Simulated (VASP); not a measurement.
## GaS: structure and properties in VASP

How well does PBEsol + D3(BJ) reproduce what experiment finds for GaS? The cell is relaxed first, and properties follow on it. The steps: full relaxation (PBEsol + D3(BJ)), second relaxation, single point with fields (PBEsol + D3(BJ)), band structure (PBEsol + D3(BJ)), total and projected DOS (PBEsol + D3(BJ)), vibrations at Γ (PBEsol + D3(BJ)), optical spectrum (PBEsol + D3(BJ)), band structure (PBEsol + D3(BJ) + SOC), band structure (HSE06) and band structure (TB-mBJ). The start is a cell from a database of measured crystal structures.

Main program and level: VASP 6.6.1; PBEsol with D3(BJ); plane waves and PAW (Ga_d, S), in the first sound run; inputs show where later runs differ.

The experiments to compare with:

For GaS, 2H beta layered hexagonal (layered crystal grown by chemical vapour transport with I2, 300 K), “Photoelectric Properties of GaS1−xSex (0 ≤ x ≤ 1) Layered Crystals” (2024, pmc:11054839) gives, by optical absorption, Tauc plot: band gap (indirect gap from Tauc plot) 2.58 eV [Tauc extrapolation of room-temperature absorption; excitonic effects not separated].

Most raw output is cut from this account.

## 1. The structure

Before any relaxation, the start is as follows. The structure is hexagonal, space group P6_3/mmc (No. 194). The conventional cell has a = 3.585 Å, b = 3.585 Å, c = 15.500 Å, α = 90.00°, β = 90.00°, γ = 120.00°. Nearest to Ga lie 3 S at 2.34 Å and 1 Ga at 2.48 Å. Nearest to S lie 3 Ga at 2.34 Å. Farther neighbours and most contacts between anions are not listed.

As a file:

```xyz
8
Lattice="3.5850 0.0000 0.0000 -1.7925 3.1047 0.0000 0.0000 0.0000 15.5000" Properties=species:S:1:pos:R:3 pbc="T T T"
Ga    0.0000    2.0698    2.6350
Ga    1.7925    1.0349   10.3850
Ga    0.0000    2.0698    5.1150
Ga    1.7925    1.0349   12.8650
S     0.0000    2.0698    9.3000
S     1.7925    1.0349    1.5500
S     0.0000    2.0698   13.9500
S     1.7925    1.0349    6.2000
```

## 2. Full relaxation (PBEsol + D3(BJ))

Properties are meant for the cell that this level of theory prefers, so cell and atoms are relaxed first (ISIF = 3) until forces and stress are small; EDIFFG sets the threshold. PBEsol restores the gradient expansion of exchange and is tuned for the cells of solids. A dispersion term adds the long-range attraction that semilocal functionals lack. D3 with Becke-Johnson damping keeps a finite attraction at short range.

INCAR reads:

```
SYSTEM = GaS
PREC = Accurate
ENCUT = 400
EDIFF = 1E-06
NELM = 100
ISMEAR = 0
SIGMA = 0.05
LREAL = .FALSE.
ALGO = Normal
GGA = PS
IVDW = 12
NBANDS = 47
LORBIT = 11
LWAVE = .FALSE.
LCHARG = .FALSE.
KPAR = 4
IBRION = 2
NSW = 60
ISIF = 3
EDIFFG = -0.01
```

POSCAR reads:

```
GaS
1.0
    3.5850000000      0.0000000000      0.0000000000
   -1.7925000000      3.1047010726      0.0000000000
    0.0000000000      0.0000000000     15.5000000000
Ga S
4 4
Direct
    0.3333333333      0.6666666667      0.1700000000
    0.6666666667      0.3333333333      0.6700000000
    0.3333333333      0.6666666667      0.3300000000
    0.6666666667      0.3333333333      0.8300000000
    0.3333333333      0.6666666667      0.6000000000
    0.6666666667      0.3333333333      0.1000000000
    0.3333333333      0.6666666667      0.9000000000
    0.6666666667      0.3333333333      0.4000000000
```

KPOINTS reads:

```
Automatic mesh
0
Gamma
6 6 2
0 0 0
```

Potentials, in the order of the species: Ga_d and S (PBE family, release 64).

The run is started by

```sh
$ mpirun -np 4 vasp_std
```

Wall time 2.4 min (4 MPI ranks of Intel Xeon 6975P-C (Granite Rapids), shared host); peak memory 1.1 GiB.

The gap is read on the k-mesh alone, so it is an upper bound where the band edges lie off the mesh. The PAW data sets were made with PBE, which is usual practice but a small mismatch for other functionals. The run keeps the 24 symmetry operations of its start, so it cannot find a distortion of lower symmetry.

The steps of the relaxation:

```csv
step,energy less that of the first step (eV),largest force (eV/Å),pressure (GPa),volume (Å³)
1,0.0000,0.2066,-2.92,172.52
2,-0.0645,0.3384,1.43,162.89
3,-0.0736,0.2145,0.09,165.34
4,-0.0806,0.1245,-0.09,164.74
5,-0.0808,0.0914,-0.10,164.82
6,-0.0834,0.0671,-0.03,164.43
7,-0.0853,0.0566,0.00,163.89
8,-0.0855,0.0530,-0.03,163.70
9,-0.0881,0.0287,0.07,163.27
10,-0.0911,0.0429,0.12,162.50
11,-0.0909,0.1044,0.39,160.97
12,-0.0921,0.0567,0.21,161.80
13,-0.0922,0.0548,-0.26,162.16
14,-0.0929,0.0088,0.02,161.98
```

```csv
"conventional cell, symmetrised",before,after,change
a (Å),3.585,3.532,-1.5 %
b (Å),3.585,3.532,-1.5 %
c (Å),15.500,14.994,-3.3 %
volume (Å³/atom),21.57,20.25,-6.1 %
```

The atoms that moved most (Å, as changes of fractional coordinates times the final cell):

```csv
atom,dx,dy,dz,length
S6,0.000,0.000,-0.049,0.049
S8,0.000,0.000,0.049,0.049
S7,0.000,0.000,0.049,0.049
S5,0.000,0.000,-0.049,0.049
Ga4,0.000,0.000,0.008,0.008
Ga2,0.000,0.000,-0.008,0.008
Ga3,0.000,0.000,0.008,0.008
Ga1,0.000,0.000,-0.008,0.008
```

Final coordinates:

```
Ga S
1.0
     3.53188    0.00000    0.00000
    -1.76594    3.05869    0.00000
     0.00000    0.00000   14.99427
Ga S
4 4
Direct
  0.33333 0.66667 0.16947
  0.66667 0.33333 0.66947
  0.33333 0.66667 0.33053
  0.66667 0.33333 0.83053
  0.33333 0.66667 0.59674
  0.66667 0.33333 0.09674
  0.33333 0.66667 0.90326
  0.66667 0.33333 0.40326
```

A gap read on the k-mesh alone can miss the band edges.

This step gave:

```yaml
electrons: 76
bands: 47
irreducible_k_points: 14
symmetry_operations: 24
free_energy_toten: -38.16 eV
fermi_energy: 4.815 eV
pressure: 0.02324 GPa
metallic: no
valence_top_at_k: 0, 0, 0
conduction_bottom_at_k: 0.5, 0, 0
least_direct_gap_at_k: 0, 0, 0
scf_cycles_over_all_ionic_steps: 120
gap_on_the_k_mesh: 1.284 eV
least_direct_gap_on_the_k_mesh: 1.752 eV
```

It ends with a largest force of 0.009 eV/Å and a pressure of 0.02 GPa. The volume lies -6.1 % from that of the database's start, which holds the thermal and zero-point expansion of its experiment.

## 3. Second relaxation

The basis stayed that of the start cell while the cell moved. A rerun from the cell reached resets it; the error of the finite cutoff stays.

INCAR is that of step 2.

POSCAR reads:

```
GaS
1.0
    3.5318761398      0.0000000000      0.0000000000
   -1.7659380699      3.0586944601      0.0000000000
    0.0000000000      0.0000000000     14.9942721555
Ga S
4 4
Direct
    0.3333333333      0.6666666667      0.1694662633
    0.6666666667      0.3333333333      0.6694662633
    0.3333333333      0.6666666667      0.3305337367
    0.6666666667      0.3333333333      0.8305337367
    0.3333333333      0.6666666667      0.5967427434
    0.6666666667      0.3333333333      0.0967427434
    0.3333333333      0.6666666667      0.9032572566
    0.6666666667      0.3333333333      0.4032572566
```

KPOINTS is that of step 2.

The run is started by

```sh
$ mpirun -np 4 vasp_std
```

Wall time 21 s (4 MPI ranks); peak memory 1 GiB; 79 s of CPU time.

Little changed from the start: no atom moved by 0.005 Å and no cell edge by 0.1 %.

This step gave:

| Property | Result |
| --- | --- |
| free energy (TOTEN) | -38.14 eV |
| pressure | -0.04526 GPa |
| SCF cycles over all ionic steps | 15 |

It ends with a largest force of 0.008 eV/Å and a pressure of -0.05 GPa. The volume moved by under 0.01 %: the run met its threshold at the first step.

## 4. Single point with fields (PBEsol + D3(BJ))

A single point on the relaxed cell gives a clean self-consistent state, with density, ELF and potential written out.

INCAR, as its differences from that of step 3:

```diff
@@ -14,7 +14,5 @@
 LWAVE = .FALSE.
-LCHARG = .FALSE.
-KPAR = 4
-IBRION = 2
-NSW = 60
-ISIF = 3
-EDIFFG = -0.01
+LCHARG = .TRUE.
+ISIF = 2
+LELF = .TRUE.
+LVHAR = .TRUE.
```

POSCAR is that of step 3.

KPOINTS is that of step 3.

The run is started by

```sh
$ mpirun -np 4 vasp_std
```

The job ended after 10 s (4 MPI ranks; peak memory 0.65 GiB; 40 s of CPU time).

Numbers from this step:

```yaml
scf_cycles: 15
bands: 48
pressure: -0.03497 GPa
```

Valence electrons inside each PAW sphere by angular momentum. Sphere charges, by row:

```csv
atom,s (e),p (e),d (e),tot (e)
Ga1,0.879,0.81,10.03,11.71
Ga2,0.879,0.81,10.03,11.71
Ga3,0.879,0.81,10.03,11.71
Ga4,0.879,0.81,10.03,11.71
S5,1.343,2.369,0,3.712
S6,1.343,2.369,0,3.712
S7,1.343,2.369,0,3.712
S8,1.343,2.369,0,3.712
```

Electrostatic potential energy in the ac plane at fractional y = 0.333, with atoms of Ga and S within 0.2 Å of it. With pseudopotentials it is smooth inside the atoms' cores, unlike the true potential.

Values in eV, 24 rows by 14 columns, each cell a mean:
```
  4   3   3   3   4   4   4   4   4   4   4   4   4   4
  1  -1  -1  -1   0   1   2   2   2   1   2   2   2   2
 -2  -2  -3  -3  -2  -1  -3  -9 -14 -17 -16 -11  -5  -2
 -1   0   0   0  -1  -4 -16 -33 -43 -48 -46 -38 -24 -10
  0   1   2   2   0  -3 -14 -29 -39 -44 -42 -34 -21  -8
  2   3   3   3   2   1  -1  -5  -9 -11 -10  -7  -3   0
  1   2   3   3   2   0  -3 -11 -18 -21 -20 -14  -7  -1
 -1   1   2   2   0  -5 -18 -35 -45 -50 -48 -39 -26 -10
 -2  -1  -1  -1  -1  -3 -12 -27 -37 -41 -39 -31 -19  -7
 -1  -3  -3  -3  -2  -1   0  -3  -6  -7  -7  -4  -1   0
  2   1   0   0   1   2   3   3   3   3   3   3   3   3
  4   4   4   4   4   4   4   4   4   4   4   4   4   4
  4   4   4   4   4   3   2   0  -3  -6  -5  -1   1   3
  1   3   3   3   2  -1  -9 -37 -57 -62 -60 -46 -20  -4
 -1   0   0   0  -1  -3 -14 -51 -69 -71 -71 -60 -30  -7
 -2  -3  -5  -4  -2  -2  -3  -8 -17 -22 -20 -11  -4  -2
 -1  -2  -4  -3  -1   0   1   2   2   2   2   2   2   0
  1   1   1   1   1   2   3   3   3   3   3   3   3   2
  1   0   0   0   0   1   2   3   3   3   3   3   3   2
 -2  -3  -5  -4  -2  -1   0   1   0   0   0   1   1   0
 -2  -2  -3  -3  -2  -2  -5 -20 -36 -44 -41 -27 -11  -3
 -1   1   1   1   0  -3 -16 -56 -71 -71 -71 -65 -33  -7
  2   3   4   3   3   1  -4 -20 -38 -45 -43 -27 -10  -1
  4   4   4   4   4   4   3   2   1   1   1   2   3   4
```
Columns run along a (3.5 Å; values clipped at the 3rd and 97th percentile), rows up along c (15.0 Å). Atoms in or near the plane, at fractional coordinates: Ga at (0.67, 0.67), Ga at (0.67, 0.83), S at (0.67, 0.10), S at (0.67, 0.40).

ELF in the ac plane at fractional y = 0.333, with atoms of Ga and S within 0.2 Å of it. It is the smooth field of the valence electrons, not physical close to the nuclei.

Ten even steps from '0' (0.03) to '9' (0.89), each cell a mean:
```
23443100000000
67887531000124
77777642212235
45555331000123
22112232111233
31002456666665
21002345444544
22222231010122
56666432100123
78887642111235
57776420000013
11221001122100
10001368999975
52014799988998
63125898645899
32223578878886
22222223333332
34554210000001
34443210000012
22222345555543
52224688877887
63125898645899
41003799999998
00000136788642
```
Columns run along a (3.5 Å), rows up along c (15.0 Å). Atoms in or near the plane, at fractional coordinates: Ga at (0.67, 0.67), Ga at (0.67, 0.83), S at (0.67, 0.10), S at (0.67, 0.40).

Valence density in the ac plane at fractional y = 0.333, with atoms of Ga and S within 0.2 Å of it. It is the smooth field of the valence electrons, not physical close to the nuclei.

Values in e/Å³, 24 rows by 14 columns, each cell a mean:
```
 0  0  0  0  0  0  0  0  0  0  0  0  0  0
 0  0  0  0  0  0  0  0  0  0  0  0  0  0
 0  0  0  0  0  0  0  0  1  1  1  1  0  0
 0  0  0  0  0  0  1  4  8 11 10  5  2  0
 0  0  0  0  0  0  1  3  7  9  8  4  1  0
 0  0  0  0  0  0  0  0  1  1  1  0  0  0
 0  0  0  0  0  0  0  1  1  2  2  1  0  0
 0  0  0  0  0  0  1  4  9 13 11  6  2  0
 0  0  0  0  0  0  1  2  5  7  6  3  1  0
 0  0  0  0  0  0  0  0  0  0  0  0  0  0
 0  0  0  0  0  0  0  0  0  0  0  0  0  0
 0  0  0  0  0  0  0  0  0  0  0  0  0  0
 0  0  0  0  0  0  0  0  0  1  0  0  0  0
 0  0  0  0  0  0  1  1  1  1  1  1  1  0
 0  0  0  0  0  0  1  1  1  0  1  1  1  1
 0  0  0  0  0  0  0  1  1  1  1  1  1  0
 0  0  0  0  0  0  0  0  0  0  0  0  0  0
 0  0  0  0  0  0  0  0  0  0  0  0  0  0
 0  0  0  0  0  0  0  0  0  0  0  0  0  0
 0  0  0  0  0  0  0  0  0  0  0  0  0  0
 0  0  0  0  0  0  1  1  1  1  1  1  1  0
 0  0  0  0  0  0  1  1  1  0  0  1  1  1
 0  0  0  0  0  0  0  1  1  1  1  1  1  0
 0  0  0  0  0  0  0  0  0  0  0  0  0  0
```
Columns run along a (3.5 Å), rows up along c (15.0 Å). Atoms in or near the plane, at fractional coordinates: Ga at (0.67, 0.67), Ga at (0.67, 0.83), S at (0.67, 0.10), S at (0.67, 0.40).

In this run the pressure is -0.03 GPa, small enough to go on.

## 5. Band structure (PBEsol + D3(BJ))

The mesh alone shows little of the dispersion and can miss band extrema, so KPOINTS_OPT adds a path through the symmetry points after the self-consistent cycle.

INCAR reads:

```
SYSTEM = GaS
PREC = Accurate
ENCUT = 400
EDIFF = 1E-06
NELM = 100
ISMEAR = 0
SIGMA = 0.05
LREAL = .FALSE.
ALGO = Normal
GGA = PS
IVDW = 12
NBANDS = 59
LORBIT = 11
LWAVE = .FALSE.
LCHARG = .FALSE.
KPAR = 4
```

POSCAR is that of step 4.

KPOINTS is that of step 4.

KPOINTS_OPT reads:

```
Line mode
12
Line-mode
Reciprocal
  0.00000000   0.00000000   0.00000000 GAMMA
  0.50000000   0.00000000   0.00000000 M

  0.50000000   0.00000000   0.00000000 M
  0.33333333   0.33333333   0.00000000 K

  0.33333333   0.33333333   0.00000000 K
  0.00000000   0.00000000   0.00000000 GAMMA

  0.00000000   0.00000000   0.00000000 GAMMA
  0.00000000   0.00000000   0.50000000 A

  0.00000000   0.00000000   0.50000000 A
  0.50000000   0.00000000   0.50000000 L

  0.50000000   0.00000000   0.50000000 L
  0.33333333   0.33333333   0.50000000 H

  0.33333333   0.33333333   0.50000000 H
  0.00000000   0.00000000   0.50000000 A

  0.50000000   0.00000000   0.50000000 L
  0.50000000   0.00000000   0.00000000 M

  0.33333333   0.33333333   0.00000000 K
  0.33333333   0.33333333   0.50000000 H
```

The run is started by

```sh
$ mpirun -np 4 vasp_std
```

Elapsed: 61 s, on 4 MPI ranks; peak memory 1.2 GiB.

Spin-orbit coupling is off here; it would split degenerate levels.

Numbers from this step:

```yaml
scf_cycles: 14
bands: 59
fermi_energy: 4.834 eV
pressure: -0.005180 GPa
least_gap_on_mesh_and_path: 1.284 eV
least_direct_gap_on_mesh_and_path: 1.752 eV
```

Electronic bands along the path, in eV, zero at the valence-band top; v1 is the highest filled band, c1 the lowest empty one:

```csv
point,v4,v3,v2,v1,c1,c2,c3,c4
Γ,-1.57,-1.47,-1.47,0.00,1.75,2.50,2.79,3.10
0.45 of the way,-2.24,-2.06,-1.25,-0.58,2.33,2.81,2.89,3.01
M,-2.69,-2.59,-2.54,-1.82,1.28,1.52,1.91,2.40
0.45 of the way,-3.01,-2.52,-2.42,-1.81,1.95,2.05,2.30,3.17
K,-2.60,-2.60,-2.17,-2.17,1.34,2.05,3.26,3.26
0.45 of the way,-3.01,-2.33,-1.15,-1.14,2.64,2.97,3.10,3.51
Γ,-1.57,-1.47,-1.47,0.00,1.75,2.50,2.79,3.10
0.55 of the way,-1.48,-1.48,-1.42,-0.32,1.97,2.43,2.82,3.02
A,-1.50,-1.50,-0.86,-0.86,2.25,2.25,2.90,2.90
0.55 of the way,-2.29,-2.29,-0.99,-0.99,2.17,2.17,2.76,2.76
L,-2.77,-2.77,-2.18,-2.18,1.55,1.55,1.97,1.97
0.55 of the way,-2.69,-2.69,-2.05,-2.05,1.99,1.99,2.77,2.77
H,-2.90,-2.90,-1.98,-1.98,1.63,1.63,3.04,3.04
0.55 of the way,-2.65,-2.65,-0.89,-0.89,2.98,2.98,3.36,3.36
A,-1.50,-1.50,-0.86,-0.86,2.25,2.25,2.90,2.90
jump to L,-2.77,-2.77,-2.18,-2.18,1.55,1.55,1.97,1.97
0.45 of the way,-2.71,-2.63,-2.44,-1.94,1.36,1.69,1.78,2.25
M,-2.69,-2.59,-2.54,-1.82,1.28,1.52,1.91,2.40
jump to K,-2.60,-2.60,-2.17,-2.17,1.34,2.05,3.26,3.26
0.45 of the way,-2.73,-2.73,-2.07,-2.07,1.40,1.93,3.15,3.15
H,-2.90,-2.90,-1.98,-1.98,1.63,1.63,3.04,3.04
```

Of the projections kept (Ga, S), the largest for each band there; the rest of the weight can lie on other orbitals:

```csv
point,v4,v3,v2,v1,c1,c2,c3,c4
Γ,S 0.81,S 0.83,S 0.83,S 0.73,Ga 0.53,S 0.52,Ga 0.68,Ga 0.70
M,S 0.75,Ga 0.59,S 0.83,Ga 0.55,Ga 0.56,Ga 0.75,Ga 0.57,Ga 0.67
K,S 0.84,S 0.84,Ga 0.65,Ga 0.65,Ga 0.65,Ga 0.52,Ga 0.67,Ga 0.67
Γ,S 0.81,S 0.83,S 0.83,S 0.73,Ga 0.53,S 0.52,Ga 0.68,Ga 0.70
A,S 0.82,S 0.82,S 0.67,S 0.67,S 0.52,S 0.52,Ga 0.70,Ga 0.70
L,S 0.74,S 0.74,Ga 0.56,Ga 0.56,Ga 0.59,Ga 0.59,Ga 0.68,Ga 0.68
```

The path finds the gap of the mesh within 0.02 eV, so the mesh comes close to both band edges.

## 6. Total and projected DOS (PBEsol + D3(BJ))

A density of states needs more k-points than a total energy; ISMEAR = -5 takes tetrahedra, and LORBIT projects the states on the PAW spheres. The mesh is finer than in the run before.

INCAR, as its differences from that of step 5:

```diff
@@ -5,3 +5,3 @@
 NELM = 100
-ISMEAR = 0
+ISMEAR = -5
 SIGMA = 0.05
@@ -16 +16,2 @@
 KPAR = 4
+NEDOS = 2001
```

POSCAR is that of step 5.

KPOINTS reads:

```
Automatic mesh
0
Gamma
9 9 2
0 0 0
```

The run is started by

```sh
$ mpirun -np 4 vasp_std
```

Run time: 29 s. Hardware: 4 MPI ranks; peak memory 1.2 GiB.

This step gave:

```
irreducible k-points           : 24
free energy (TOTEN)            : -38.16 eV
Fermi energy                   : 4.590 eV
pressure                       : -0.03963 GPa
conduction bottom at k         : 0.4444, 0, 0
gap on the k-mesh              : 1.295 eV
least direct gap on the k-mesh : 1.753 eV
```

The density of states has structure finer than the step of the table below, so its rows give means over 0.5 eV, whole bins alone (the curve runs from -12.0 to 4.17 eV). Peaks (eV: height): total -6.89: 8.71, -4.58: 6.28, -2.63: 8.95, 2.97: 6.26; S p -6.82: 1.50, -4.58: 1.91, -2.71: 3.94, 2.97: 1.24; Ga p -4.58: 0.763, -3.23: 0.875, -2.56: 1.03, -1.96: 0.881; Ga s -7.64: 2.64, -6.89: 2.74, 2.97: 1.87; Ga d -6.89: 0.0976, -2.71: 0.238, 2.08: 0.265.

States under -12.0 eV and over 4.2 eV are left out. The density of states by energy, zero at the valence-band top; means over each step; values in states/eV/cell:

```csv
energy (eV),total,S p,Ga p,Ga s,Ga d,S s
-8.5,0,0,0,0,0,0
-8.0,0.459,0.0795,0.00828,0.184,0.00469,0.0100
-7.5,3.62,0.585,0.0587,1.49,0.0401,0.139
-7.0,5.59,0.899,0.258,1.78,0.0593,0.412
-6.5,2.35,0.571,0.131,0.631,0.0279,0.0927
-6.0,1.06,0.280,0.0546,0.261,0.0195,0.0618
-5.5,0.917,0.247,0.0415,0.213,0.0190,0.0658
-5.0,2.22,0.656,0.202,0.257,0.0392,0.0881
-4.5,5.64,1.74,0.696,0.322,0.0923,0.127
-4.0,3.87,1.34,0.477,0.153,0.0836,0.0715
-3.5,5.88,2.27,0.709,0.132,0.135,0.0648
-3.0,6.71,2.85,0.762,0.108,0.173,0.0646
-2.5,7.34,3.22,0.834,0.136,0.203,0.0742
-2.0,4.87,1.93,0.773,0.188,0.138,0.0262
-1.5,2.75,0.974,0.523,0.144,0.0677,0.0117
-1.0,2.10,0.784,0.377,0.0876,0.0533,0.0112
-0.5,0.735,0.312,0.110,0.0243,0.0221,0.00567
0.0,0.0646,0.0291,0.00878,0.00166,0.00208,5.1e-4
0.5,0,0,0,0,0,0
1.0,0,0,0,0,0,0
1.5,0.863,0.116,0.0910,0.0625,0.0545,0.0276
2.0,3.88,0.608,0.387,0.386,0.232,0.0914
2.5,4.39,0.761,0.374,0.876,0.170,0.152
3.0,5.51,1.08,0.367,1.58,0.118,0.198
3.5,1.63,0.247,0.217,0.337,0.0398,0.0738
```

The gap on this mesh is 1.29 eV. In the top eV of the valence band the largest shares in the PAW spheres are S p 41 % and Ga p 16 %; in the lowest eV of the conduction band, S p 15 %, Ga p 10 % and Ga s 10 %. The rest lies in smaller channels or between the spheres.

## 7. Vibrations at Γ (PBEsol + D3(BJ))

Zone-centre modes test whether the atoms sit at a minimum within this cell. IBRION = 6 takes the force constants from differences of forces between displaced cells, so the forces must be tight.

INCAR reads:

```
SYSTEM = GaS
PREC = Accurate
ENCUT = 400
EDIFF = 1E-08
NELM = 100
ISMEAR = 0
SIGMA = 0.05
LREAL = .FALSE.
ALGO = Normal
GGA = PS
IVDW = 12
NBANDS = 47
LORBIT = 11
LWAVE = .FALSE.
LCHARG = .FALSE.
KPAR = 4
IBRION = 6
NFREE = 2
POTIM = 0.015
ISIF = 2
NSW = 1
```

POSCAR is that of step 6.

KPOINTS reads:

```
Automatic mesh
0
Gamma
6 6 2
0 0 0
```

The run is started by

```sh
$ mpirun -np 4 vasp_std
```

Run time: 3.1 min. Hardware: 4 MPI ranks; peak memory 1.7 GiB; 12 min of CPU time.

The last energy, forces, stress and levels in OUTCAR belong to the last displaced cell, not to the cell of POSCAR.

Numbers from this step:

```
bands                     : 47
irreducible k-points      : 14
pressure of the cell      : -0.04566 GPa
largest force of the cell : 0.007376 eV/Å
```

Transverse limit, no LO-TO splitting. The modes at Γ (shares of kinetic energy by element, %):

```csv
mode,frequency (cm⁻¹),symmetry,Ga %,S %
1,-0.4,acoustic,68,32
2,-0.4,acoustic,68,32
3,0.0,acoustic,69,31
4,31.0,E2g,69,31
5,31.0,E2g,69,31
6,56.4,Bg,71,29
7,68.2,E2u,71,29
8,68.2,E2u,71,29
9,72.5,E1g,72,28
10,72.5,E1g,72,28
11,182.9,Bu,45,55
12,195.1,A1g,48,52
13,292.9,E2u,29,71
14,292.9,E2u,29,71
15,294.2,E1g,28,72
16,294.2,E1g,28,72
17,297.7,E1u,32,68
18,297.7,E1u,32,68
19,298.9,E2g,31,69
20,298.9,E2g,31,69
21,323.5,A2u,31,69
22,343.5,Bg,29,71
23,366.7,Bu,55,45
24,368.6,A1g,52,48
```

Displacements in mode 5 (31.0 cm⁻¹), the largest set to 1:
```
Ga1  0.00  1.00  0.00
Ga2  0.00 -1.00  0.00
Ga3  0.00  1.00  0.00
Ga4  0.00 -1.00  0.00
S5   0.00 -0.98  0.00
S6   0.00  0.98  0.00
S7   0.00 -0.98  0.00
S8   0.00  0.98  0.00
```

Displacements in mode 12 (195.1 cm⁻¹), the largest set to 1:
```
Ga1  0.00  0.00  0.65
Ga2  0.00  0.00  0.65
Ga3  0.00  0.00 -0.65
Ga4  0.00  0.00 -0.65
S5   0.00  0.00  1.00
S6   0.00  0.00  1.00
S7   0.00  0.00 -1.00
S8   0.00  0.00 -1.00
```

The three acoustic modes lie within 0.4 cm⁻¹ of zero, and all others are real. By the characters of their eigenvectors the optical modes sort into (cm⁻¹) Raman active: E2g 31, E1g 72, A1g 195, E1g 294, E2g 299, A1g 369; infrared active: E1u 298, A2u 324; silent: Bg 56, E2u 68, Bu 183, E2u 293, Bg 343, Bu 367. B labels carry no number here, since it depends on the setting of the axes. With a centre of inversion no mode is active in both.

(Part 1 of 2 ends here.)

[Lines on the potential files, build, host, timing and source positions are cut from VASP's logs without a mark.]

[Logs are printed without paths, hosts, clocks, repeated set-up lines and the standing remarks that a program may print on its own settings, such as how far it seeks lower states.]

[Hosts, paths, dates, database ids (printed as entryN), source tags and the programs' standing remarks are cut or masked in the printed files.]

[A measured line is paired with the nearest computed mode of its activity, which favours agreement.]

[In band tables of VASP the shares of atoms and orbitals are scaled to a sum of 1 inside the atoms' spheres.]
